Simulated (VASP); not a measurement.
The cell holds one Pd (fcc) (110) slab, with vacuum along c, ions free to move until forces fall under 0.03 eV/Å, no reconstruction beyond this cell, dipole correction on.

Here is the system:

```yaml
crystal:
  lattice:
    - [2.78821, 0.00000, 0.00000]
    - [0.00000, 3.94312, 0.00000]
    - [0.00000, 0.00000, 26.35768]
  atoms:
    - { symbol: Pd, position: [0.00000, 0.00000, 0.31837] }
    - { symbol: Pd, position: [0.50000, 0.50000, 0.36615] }
    - { symbol: Pd, position: [0.00000, 0.00000, 0.42105] }
    - { symbol: Pd, position: [0.50000, 0.50000, 0.47362] }
    - { symbol: Pd, position: [0.00000, 0.00000, 0.52638] }
    - { symbol: Pd, position: [0.50000, 0.50000, 0.57895] }
    - { symbol: Pd, position: [0.00000, 0.00000, 0.63385] }
    - { symbol: Pd, position: [0.50000, 0.50000, 0.68163] }
```

The numbers are results of PBE GGA, VASP's PBE PAW potentials (set 64) (plane waves; VASP), not measurements. Numerical set-up: 400 eV cut-off, 10×7×1 Γ-centred mesh, first-order Methfessel-Paxton smearing of 0.10 eV, potentials Pd.

Slab and bulk use different k-meshes, so the surface energy is good to a few per cent at best.

**Question.** Predict its surface energy, work function, band gap (on the k-mesh).

**Answer.** 
```
Property                                                     Value
------------------------  ----------------------------------------
surface energy                                           1.59 J/m²
work function                                              4.78 eV
band gap (on the k-mesh)  none (metal, semimetal or under 0.01 eV)
```

Measured: work function 5.07 eV (computed value off by -0.29 eV), as given by Abhirup Patra et al., Proceedings of the National Academy of Sciences (2017), arXiv:1702.08515.

The cell is a thin slab with vacuum, built from Pd (fcc): (110) face.
